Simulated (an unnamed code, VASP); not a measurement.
**P3N5 (P3N5 (Imm2)): VASP beside the unnamed code**

One calculation is typed for both programs; each brings its own data sets and cutoff. How far apart do they land? The cell is taken from a series of runs on this material, whose earlier steps may have relaxed, scaled, displaced or heated it; both programs get it as it stands.

Program: the unnamed code. Level of theory: plane waves, with VASP 6.6.1 beside it; single point at PBE. Results are calculated unless marked as measured.

## 1. Starting point

The cell holds 96 atoms: 36 P and 60 N. Cell: a = 7.839 Å, b = 12.872 Å, c = 8.801 Å, α = 90.0°, β = 90.0°, γ = 90.0°. It derives from P3N5 (Imm2), repeated 3×1×2. As first built, before any earlier steps moved the atoms (in the runner's words): P3N5, space group Imm2, measured structure (Crystallography Open Database), 3 x 1 x 2 conventional cells; positions as measured Then every atom was moved at random, 0.02 A r.m.s. a Cartesian component (hydrogen 0.6 of that).

## 2. VASP: single point, PBE

With cell and atoms fixed, the geometry can't cause a difference; cores, projectors, grids and the points listed under the comparison can.

Lines of VASP's logs that name or quote its potential files are left out.

Input file INCAR:

```
SYSTEM = P3N5
PREC = Accurate
ENCUT = 520
EDIFF = 1E-05
NELM = 100
ISMEAR = -1
SIGMA = 0.05
LREAL = Auto
ALGO = Fast
GGA = PE
NBANDS = 307
LORBIT = 11
LWAVE = .FALSE.
LCHARG = .FALSE.
ISIF = 2
```

Input file POSCAR:

```
P3N5
1.0
    7.8393000000      0.0000000000      0.0000000000
    0.0000000000     12.8721000000      0.0000000000
    0.0000000000      0.0000000000      8.8006000000
P N
36 60
Direct
    0.9988100000      0.3202100000      0.2686800000
    0.0021800000      0.6804100000      0.2695800000
    0.1677200000      0.8197600000      0.0212900000
    0.1641700000      0.1818200000      0.0196200000
    0.0026400000      0.0026900000      0.3426100000
    0.1646700000      0.4989900000      0.0888100000
    0.9993500000      0.3185400000      0.7683000000
    0.9944300000      0.6822300000      0.7686400000
    0.1674200000      0.8196000000      0.5224900000
    0.1666100000      0.1792900000      0.5232000000
    0.9991600000      0.9998600000      0.8440700000
    0.1675600000      0.5010600000      0.5956300000
    0.3405500000      0.3174300000      0.2714900000
    0.3309000000      0.6809600000      0.2723200000
    0.4981600000      0.8194000000      0.0233700000
    0.4936200000      0.1810000000      0.0184000000
    0.3334500000      0.0004200000      0.3488100000
    0.4999400000      0.4996400000      0.0949200000
    0.3358400000      0.3166700000      0.7712500000
    0.3324500000      0.6812400000      0.7734500000
    0.4993200000      0.8159900000      0.5215800000
    0.5012200000      0.1792000000      0.5248200000
    0.3280000000      0.9992200000      0.8462700000
    0.5028300000      0.4985700000      0.5963200000
    0.6646800000      0.3216400000      0.2759300000
    0.6661600000      0.6816600000      0.2695100000
    0.8307000000      0.8190600000      0.0203400000
    0.8341500000      0.1813200000      0.0224500000
    0.6663800000      0.9988900000      0.3467000000
    0.8357400000      0.4998200000      0.0957200000
[... 60 atom lines left out ...]
    0.8309200000      0.0015000000      0.7450800000
    0.6680400000      0.4982400000      0.9906200000
    0.6670400000      0.2231300000      0.6413400000
    0.6692100000      0.7741300000      0.6379200000
    0.8334300000      0.7290400000      0.8924300000
    0.8316300000      0.2750800000      0.8914300000
```

Input file KPOINTS:

```
Automatic mesh
0
Gamma
1 1 1
0 0 0
```

The projector-augmented-wave data sets are P and N (PBE family, release 64).

Command:

```sh
$ export OMP_NUM_THREADS=5
$ mpirun -np 1 vasp_gam
```

Numbers of over 12 decimals in the logs are rounded to 6 here.

What it wrote:

```text
[banner, memory and clock lines left out]
running    1 mpi-ranks, on    1 nodes
[...]
Offloading initialized ...    1 GPUs detected
[...]
LDA part: xc-table for (Slater+PW92), standard interpolation
 POSCAR, INCAR and KPOINTS ok, starting setup
[...]
entering main loop
       N       E                     dE             d eps       ncg     rms          rms(c)
DAV:   1     0.441481064633E+04    0.44148E+04   -0.28540E+05   614   0.158E+03
DAV:   2    -0.389422400588E+03   -0.48042E+04   -0.45753E+04   793   0.386E+02
DAV:   3    -0.790762453670E+03   -0.40134E+03   -0.39540E+03   732   0.116E+02
DAV:   4    -0.801347441529E+03   -0.10585E+02   -0.10483E+02   732   0.198E+01
[...]
RMM:  14    -0.703637992732E+03    0.15836E-03   -0.12954E-03   764   0.583E-02    0.101E-01
RMM:  15    -0.703638021484E+03   -0.28753E-04   -0.30551E-04   786   0.263E-02    0.144E-02
RMM:  16    -0.703638020652E+03    0.83211E-06   -0.39494E-05   586   0.109E-02
   1 F= -.70363802E+03 E0= -.70363802E+03  d E =-.129956E-09
```

OUTCAR, selected parts (step 2):

```text
  FREE ENERGIE OF THE ION-ELECTRON SYSTEM (eV)
  ---------------------------------------------------
  free  energy   TOTEN  =      -703.6380206522 eV

  energy  without entropy=     -703.6380206521  energy(sigma->0) =     -703.63802065
```

The run ends at a pressure of 6.13 GPa, with forces up to 3.9 eV/Å.

## 3. The unnamed code: single point, PBE

The unnamed code runs on its default PAW (the set named soft_2) files.

The same cell, functional, mesh and smearing now go to the unnamed code, which takes its cutoff from its data sets.

Input file input.yaml:

```yaml
crystal:
  lattice:
    - [7.8393, 0.0, 0.0]
    - [0.0, 12.8721, 0.0]
    - [0.0, 0.0, 8.8006]
  atoms:
    - { symbol: P, position: [0.99881, 0.32021, 0.26868] }
    - { symbol: P, position: [0.00218, 0.68041, 0.26958] }
    - { symbol: P, position: [0.16772, 0.81976, 0.02129] }
    - { symbol: P, position: [0.16417, 0.18182, 0.01962] }
    - { symbol: P, position: [0.00264, 0.00269, 0.34261] }
    - { symbol: P, position: [0.16467, 0.49899, 0.08881] }
    - { symbol: "N", position: [0.16538, 0.3946, 0.20852] }
    - { symbol: "N", position: [0.16643, 0.6065, 0.21281] }
    - { symbol: "N", position: [0.00025, 0.89467, 0.45687] }
    - { symbol: "N", position: [0.99612, 0.10473, 0.45742] }
    - { symbol: "N", position: [0.16904, 0.99994, 0.23908] }
    - { symbol: "N", position: [0.99641, 0.50384, 0.49418] }
    - { symbol: "N", position: [0.0011, 0.22321, 0.14228] }
    - { symbol: "N", position: [0.0041, 0.77179, 0.14171] }
    - { symbol: "N", position: [0.16869, 0.72593, 0.39125] }
    - { symbol: "N", position: [0.16414, 0.27365, 0.39124] }
    - { symbol: P, position: [0.99935, 0.31854, 0.7683] }
    - { symbol: P, position: [0.99443, 0.68223, 0.76864] }
    - { symbol: P, position: [0.16742, 0.8196, 0.52249] }
    - { symbol: P, position: [0.16661, 0.17929, 0.5232] }
    - { symbol: P, position: [0.99916, 0.99986, 0.84407] }
    - { symbol: P, position: [0.16756, 0.50106, 0.59563] }
    - { symbol: "N", position: [0.1654, 0.39225, 0.7114] }
    - { symbol: "N", position: [0.16734, 0.6062, 0.71164] }
    - { symbol: "N", position: [0.00373, 0.89394, 0.95892] }
    - { symbol: "N", position: [0.00231, 0.1037, 0.96274] }
    - { symbol: "N", position: [0.16614, 0.00021, 0.7424] }
    - { symbol: "N", position: [0.0045, 0.49841, 0.98987] }
    - { symbol: "N", position: [0.99943, 0.22544, 0.64419] }
    - { symbol: "N", position: [0.99963, 0.77302, 0.64146] }
    - { symbol: "N", position: [0.16549, 0.7235, 0.88905] }
    - { symbol: "N", position: [0.16715, 0.2739, 0.89241] }
    - { symbol: P, position: [0.34055, 0.31743, 0.27149] }
    - { symbol: P, position: [0.3309, 0.68096, 0.27232] }
    - { symbol: P, position: [0.49816, 0.8194, 0.02337] }
    - { symbol: P, position: [0.49362, 0.181, 0.0184] }
    - { symbol: P, position: [0.33345, 0.00042, 0.34881] }
    - { symbol: P, position: [0.49994, 0.49964, 0.09492] }
    - { symbol: "N", position: [0.49735, 0.39659, 0.20743] }
    - { symbol: "N", position: [0.49986, 0.60759, 0.21005] }
    - { symbol: "N", position: [0.33029, 0.8946, 0.46506] }
    - { symbol: "N", position: [0.33134, 0.10288, 0.45883] }
    - { symbol: "N", position: [0.49811, 0.99944, 0.24247] }
    - { symbol: "N", position: [0.34095, 0.49974, 0.4917] }
    - { symbol: "N", position: [0.33226, 0.22687, 0.13953] }
    - { symbol: "N", position: [0.33316, 0.7714, 0.1412] }
    - { symbol: "N", position: [0.50055, 0.72477, 0.39459] }
    - { symbol: "N", position: [0.5003, 0.274, 0.38795] }
    - { symbol: P, position: [0.33584, 0.31667, 0.77125] }
    - { symbol: P, position: [0.33245, 0.68124, 0.77345] }
    - { symbol: P, position: [0.49932, 0.81599, 0.52158] }
    - { symbol: P, position: [0.50122, 0.1792, 0.52482] }
    - { symbol: P, position: [0.328, 0.99922, 0.84627] }
    - { symbol: P, position: [0.50283, 0.49857, 0.59632] }
    - { symbol: "N", position: [0.49868, 0.39498, 0.7117] }
    - { symbol: "N", position: [0.50435, 0.60283, 0.71215] }
    - { symbol: "N", position: [0.3292, 0.89408, 0.96126] }
    - { symbol: "N", position: [0.33269, 0.10496, 0.96187] }
    - { symbol: "N", position: [0.50481, 0.99981, 0.74018] }
    - { symbol: "N", position: [0.33481, 0.50056, 0.99694] }
    - { symbol: "N", position: [0.33821, 0.2265, 0.6404] }
    - { symbol: "N", position: [0.33739, 0.76973, 0.63967] }
    - { symbol: "N", position: [0.50482, 0.72541, 0.89496] }
    - { symbol: "N", position: [0.50145, 0.27557, 0.89042] }
    - { symbol: P, position: [0.66468, 0.32164, 0.27593] }
    - { symbol: P, position: [0.66616, 0.68166, 0.26951] }
    - { symbol: P, position: [0.8307, 0.81906, 0.02034] }
    - { symbol: P, position: [0.83415, 0.18132, 0.02245] }
    - { symbol: P, position: [0.66638, 0.99889, 0.3467] }
    - { symbol: P, position: [0.83574, 0.49982, 0.09572] }
    - { symbol: "N", position: [0.83427, 0.39519, 0.21489] }
    - { symbol: "N", position: [0.83287, 0.60554, 0.21152] }
    - { symbol: "N", position: [0.66764, 0.89345, 0.46071] }
    - { symbol: "N", position: [0.66806, 0.10457, 0.45814] }
    - { symbol: "N", position: [0.8333, 0.99954, 0.23881] }
    - { symbol: "N", position: [0.66882, 0.5016, 0.49002] }
    - { symbol: "N", position: [0.66889, 0.22542, 0.14056] }
    - { symbol: "N", position: [0.66521, 0.77828, 0.13981] }
    - { symbol: "N", position: [0.83057, 0.72489, 0.39214] }
    - { symbol: "N", position: [0.83707, 0.27501, 0.39303] }
    - { symbol: P, position: [0.66922, 0.31799, 0.76879] }
    - { symbol: P, position: [0.66883, 0.68045, 0.77514] }
    - { symbol: P, position: [0.83501, 0.81614, 0.51874] }
    - { symbol: P, position: [0.83316, 0.17892, 0.51569] }
    - { symbol: P, position: [0.66489, 0.99794, 0.84449] }
    - { symbol: P, position: [0.82808, 0.50033, 0.59321] }
    - { symbol: "N", position: [0.83433, 0.39544, 0.70981] }
    - { symbol: "N", position: [0.83467, 0.60578, 0.71172] }
    - { symbol: "N", position: [0.66431, 0.89612, 0.95857] }
    - { symbol: "N", position: [0.66431, 0.10497, 0.96273] }
    - { symbol: "N", position: [0.83092, 0.0015, 0.74508] }
    - { symbol: "N", position: [0.66804, 0.49824, 0.99062] }
    - { symbol: "N", position: [0.66704, 0.22313, 0.64134] }
    - { symbol: "N", position: [0.66921, 0.77413, 0.63792] }
    - { symbol: "N", position: [0.83343, 0.72904, 0.89243] }
    - { symbol: "N", position: [0.83163, 0.27508, 0.89143] }
kpoints:
  mp_grid: { grid: [1, 1, 1] }
hamiltonian:
  xc: pbe
scf:
  occupations: { method: fermi_dirac, width: 0.05 }
output:
  forces: true
  eigenvalues: true
  populations: true
  stress: true
```

Command:

```sh
$ dft run input.yaml --threads 4 --pin off --max-ram 8192MiB --backend cpu --events-out ev --progress --plain --runs-dir out
```

What it wrote:

```text
Engine: dft, aarch64-unknown-linux-gnu
Pseudopotentials: kind: paw
Pseudopotential: P, paw, valence charge 5, recommended cutoff 420 eV (normal), P.paw
Pseudopotential: N, paw, valence charge 5, recommended cutoff 420 eV (normal), N.paw
Functional definition: PBE
  parameter kappa = 0.804
  parameter beta = 0.066725
  exchange = pbe_x(kappa = kappa, mu = beta*pi^2/3)
  correlation = pbe_c(beta = beta)
Crystal: 96 atoms, lattice volume = 888.053 Å³
Basis set: ecut = 420 eV, 17309 PW (Γ), exchange–correlation on 108×180×120 points (8 copies of the dense FFT grid, shifted against one another)
Bands: 336, of which v1, the nominal top of the filled ones, is band 240 counted from 1 (239 counted from 0)
Symmetry: 1 space group operations
Space group: P1 (ITA 1), of the structure as read, at distance tolerance 9.6e-5 Å
k-points: 1
Non-local potential: P, projectors of the file, l = 0: 2, l = 1: 2, l = 2: 2
Non-local potential: N, projectors of the file, l = 0: 2, l = 1: 2, l = 2: 1
PAW form: soft (Blöchl's): semilocal exchange-correlation on the pseudo side does not see the compensation charge
PAW one-centre angular grid: P, 110 points (default); XC on 64 Gauss nodes
PAW one-centre angular grid: N, 110 points (default); XC on 64 Gauss nodes
Initial density: superposition of atomic densities (neutral atoms: chi_scale 0, normalization atom), corrected by the library's trained network
Initial wavefunctions: pseudopotential atomic-orbital guess
Functional: x = pbe(κ = 0.804, μ = 0.219515), c = pbe(β = 0.066725)
SCF iter   1: F=—  HF=-50250.474574 eV  |F-HF|=—  |Δ(HF+E_count)|=         —  Δρ=8.63e-3  dr2=3.99e-1  ethr=1.77e-3  ⟨swp⟩=7.0  Hψ=1762  notcnv=0  defer=47
preconditioner: auto → Resta (q_TF=auto, 2.462 Å⁻¹)  ε∞=4.3  [insulator: Δε(μ)=2.612 eV  Ē_g=14.916 eV  σ=0.050 eV  W_gap=1.00  n_scr=218 (ndim 8)  ℏωp=27.3 eV  f_vac=0.000  D(μ)=0.00/eV (n_scr^D=0)  ε∞_Penn≈4.3]
SCF iter   2: F=—  HF=-50250.451751 eV  |F-HF|=—  |Δ(HF+E_count)|=   2.28e-2  Δρ=4.47e-3  dr2=1.06e-1  ethr=8.31e-5  ⟨swp⟩=2.0  Hψ=517  notcnv=0  defer=80
SCF iter   3: F=—  HF=-50250.451263 eV  |F-HF|=—  |Δ(HF+E_count)|=   4.88e-4  Δρ=5.93e-4  dr2=2.94e-3  ethr=2.21e-5  ⟨swp⟩=2.0  Hψ=390  notcnv=0  defer=80
SCF iter   4: F=—  HF=-50250.451965 eV  |F-HF|=—  |Δ(HF+E_count)|=   7.02e-4  Δρ=1.65e-4  dr2=2.95e-4  ethr=6.13e-7  ⟨swp⟩=2.0  Hψ=474  notcnv=0  defer=80
SCF iter   5: F=—  HF=-50250.452097 eV  |F-HF|=—  |Δ(HF+E_count)|=   1.32e-4  Δρ=3.22e-5  dr2=1.48e-5  ethr=6.15e-8  ⟨swp⟩=2.0  Hψ=377  notcnv=0  defer=80
SCF iter   6: F=—  HF=-50250.452412 eV  |F-HF|=—  |Δ(HF+E_count)|=   3.14e-4  Δρ=1.03e-5  dr2=9.81e-7  ethr=3.09e-9  ⟨swp⟩=2.0  Hψ=492  notcnv=0  defer=80
SCF iter   7: F=-50250.452412 eV  HF=-50250.452412 eV  |F-HF|=1.74e-8  |Δ(HF+E_count)|=   3.58e-7  Δρ=3.22e-6  dr2=8.55e-8  ethr=2.08e-11  ⟨swp⟩=22.0  Hψ=2393  notcnv=0
SCF 1 converged in 7 iterations: F = -50250.452412 eV  dr2 = 8.55e-8
  greatest PAW one-centre occupation: 0.815 electrons in one spin orbital (limit 2), on the N atom at site 75 (counted from 0), in its partial waves of l = 0
SCF converged after 7 iterations
Free energy (F): -50250.452412 eV
Harris-Foulkes:  -50250.452412 eV  (|F-HF|=1.74e-8)
Internal energy: -50250.452412 eV  (E = F + TS)
E sigma→0 (E₀):  -50250.452412 eV
Fermi energy:    11.569388 eV
--- Per-component energies (eV) ---
  E_band       = 763.620575
  E_kinetic    = 10979.231337
  E_local      = -15625.169930  (includes V_loc(G=0)·N_el)
  E_nonlocal   = 3838.081595
  E_hartree    = 4985.107402
  E_xc         = -5952.655005
  E_vxc        = -6951.448777  (∫ρ·V_xc dr)
  E_paw        = -28153.268669  (= ΣΔE_a)
  E_vpaw       = -1447.300854  (= ΣTr[D̂ρ^β])
  E_aug_tail   = 0.006334  (compensation charges beyond the density's cutoff)
  E_ewald      = -20321.785476
  E_smearing   = -0.000000  (= −TS)
  E_closure    = 0.000000  (closes the sum)
  Σ components = -50250.452412   (vs F -50250.452412, Δ=0.00e0)
--- Forces (eV/Å), atoms counted from 1 ---
  atom   1  P      1.24787386    -1.77691127     2.27377364
  atom   2  P     -0.43182854     1.16636273     2.60893762
  atom   3  P     -0.79435518    -2.60053102     1.74998299
  atom   4  P      0.36199716     0.57726893     2.39956729
  atom   5  P     -1.20208738    -1.55897270    -0.94598235
  atom   6  P      1.89905525     0.16032701     3.04096994
  atom   7  N      0.40720511     1.12262403    -0.51946697
  atom   8  N     -0.05338177    -2.83377635    -1.56480889
  atom   9  N      0.18112539     0.85098121    -0.02124614
  atom  10  N      1.09699385    -0.76527292     0.11238427
  atom  11  N      0.12899865     0.19311220     1.37316996
  atom  12  N      1.24925805    -0.24319449     0.77146735
  atom  13  N     -0.46216129    -0.69594326    -1.35808809
  atom  14  N     -1.03813814     2.39875008    -2.35739841
  atom  15  N     -0.44228959    -1.07230966    -0.96335717
[...]
atom  39  N      1.00848306     0.36018474     0.42881091
  atom  40  N      0.23371693    -2.09853408    -0.99320408
  atom  41  N      0.83075177     1.53263290    -0.72016048
  atom  42  N      0.42975329     0.36010198     0.75819262
  atom  43  N      0.33280641    -0.05648589     1.34167002
  atom  44  N     -2.40905242    -0.03821187     0.96263875
  atom  45  N      0.22879001    -1.58122958    -1.57711061
  atom  46  N      0.19740627     2.37705059    -2.16568864
  atom  47  N     -0.23876403    -1.86449816    -2.73747844
[...]
atom  89  N      0.13409657     0.49943534    -0.10891391
  atom  90  N      0.04809984    -1.44722494    -1.04241147
  atom  91  N      1.03218292    -0.19536636     0.15508455
  atom  92  N      0.16994064     0.12294100     1.37486722
  atom  93  N      0.04586645    -1.11619621    -1.74039684
  atom  94  N     -0.24115813     0.35951165    -0.03983855
  atom  95  N     -0.12271723    -2.54333205    -2.46763593
  atom  96  N      0.62819989     1.26397306    -1.63222398
  max |Σ_I F_I| component: 7.16e-5 eV/Å
--- Stress (GPa, compression-positive) ---
       13.385035       0.371633       1.390881
        0.371633       7.488172       0.422649
        1.390879       0.422648       1.971901
  P = ⅓ Tr σ = 7.6150 GPa (76.150 kbar)
--- Band table (eV) ---
  k-point 0: bands = [... 236 lower, 9.6506, 9.7780, 9.9022, 10.2975, 12.8435, 13.0266, 13.0613, 13.0909, ... 92 higher]
--- Löwdin populations: 96 sites ---
  site symbol       q [e]
     0      P      3.2135
     1      P      3.2117
     2      P      3.2207
     3      P      3.2031
     4      P      3.1980
     5      P      3.1701
     6      N      5.9001
     7      N      5.9003
     8      N      5.9027
     9      N      5.8987
    10      N      5.9231
    11      N      5.9395
    12      N      5.8922
    13      N      5.9014
    14      N      5.8966
    15      N      5.8942
    16      P      3.2081
    17      P      3.1997
    18      P      3.2311
    19      P      3.2550
    20      P      3.1801
    21      P      3.2290
    22      N      5.8909
    23      N      5.8962
[...]
88      N      5.9049
    89      N      5.8978
    90      N      5.9440
    91      N      5.9245
    92      N      5.8890
    93      N      5.8944
    94      N      5.9066
    95      N      5.8910
  spilling = 0.021186 (of n_electrons = 480.000000)
```

Run time: 11 s. Hardware: 4 threads of Arm Neoverse V2, shared host; peak memory 1.1 GiB.

The run ends at a pressure of 7.62 GPa, with forces up to 3.9 eV/Å.

## 4. Side by side

Known differences besides the potentials themselves: the cutoff is 420 eV in the unnamed code and 520 eV in VASP (PREC = Accurate, projectors in real space); VASP leaves aspherical gradient terms in its spheres out (LASPH is not set), the unnamed code keeps them. Total energies have different zeros and are not compared.

The two programs side by side:

```
              quantity  unnamed  VASP  difference
        pressure (GPa)    7.62   6.13       +1.48
gap on the k mesh (eV)   2.546  2.517      +0.029
```

Forces on 10 of the 96 atoms, those with the largest forces and the largest differences (eV/Å; atoms numbered as in POSCAR):

```
atom         unnamed x, y, z            VASP x, y, z
  P6     1.899, 0.160, 3.041     1.891, 0.156, 2.972
 P13   -3.188, -0.333, 1.305   -3.155, -0.349, 1.281
 P16     2.529, 1.071, 2.403     2.506, 1.085, 2.377
 N44   -1.038, 2.399, -2.357   -1.035, 2.371, -2.365
 N52   -3.006, 0.189, -0.080    -2.968, 0.192, 0.084
 N53   0.229, -2.755, -2.723   0.232, -2.719, -2.731
 N71   -3.518, -0.071, 1.004   -3.490, -0.073, 1.138
 N72   -0.281, 0.061, -0.739   -0.287, 0.059, -0.577
 N82   -1.599, -0.343, 0.228   -1.584, -0.350, 0.392
 N95  -0.123, -2.543, -2.468  -0.125, -2.518, -2.486
```

The forces differ by 33 meV/Å r.m.s., which is 2.6 % of the r.m.s. force of 1.29 eV/Å (both taken over all components). A gap on the mesh is an upper bound, since the band edges may lie between its points.

## 5. Further runs

Further runs change the set-up of one program: the unnamed code's method, potentials or start, or VASP's data sets, cutoff or form of LDA. The table gives the unnamed code less VASP for each quantity, since a change that brings one quantity closer may part another.

```
                                                         run  r.m.s. force difference (meV/Å)  pressure (GPa)  gap on the k mesh (eV)
                                                    as above                               33             1.5                   0.029
VASP with the data sets P_GW and N_GW and a cutoff of 680 eV                               24           -0.78                   0.021
 VASP with the data sets P_h and N_h and a cutoff of 1210 eV                               15            0.75                   0.021
```

## 6. What came out

```json
{
  "difference in pressure (single point, PBE)": "1.5 GPa",
  "r.m.s. force difference (single point, PBE)": "2.6 % of the r.m.s. force"
}
```

The difference in pressure is 1.5 GPa (single point, PBE), beyond the 1 GPa picked in this series as the mark of a large difference. Single point, PBE, VASP with the data sets P_GW and N_GW and a cutoff of 680 eV: r.m.s. force difference goes from 33 to 24 meV/Å; the difference in pressure goes from 1.5 to -0.78 GPa; the difference in gap on the k mesh goes from 0.029 to 0.021 eV. Single point, PBE, VASP with the data sets P_h and N_h and a cutoff of 1210 eV: r.m.s. force difference goes from 33 to 15 meV/Å; the difference in pressure goes from 1.5 to 0.75 GPa; the difference in gap on the k mesh goes from 0.029 to 0.021 eV. How closely two codes agree says nothing of how well the functional describes the real material.

[Lines on the potential files, build, host, timing and source positions are cut from VASP's logs without a mark.]

[Logs are printed without paths, hosts, clocks, repeated set-up lines and the standing remarks that a program may print on its own settings, such as how far it seeks lower states.]

[Hosts, paths, dates, database ids (printed as entryN), source tags and the programs' standing remarks are cut or masked in the printed files.]
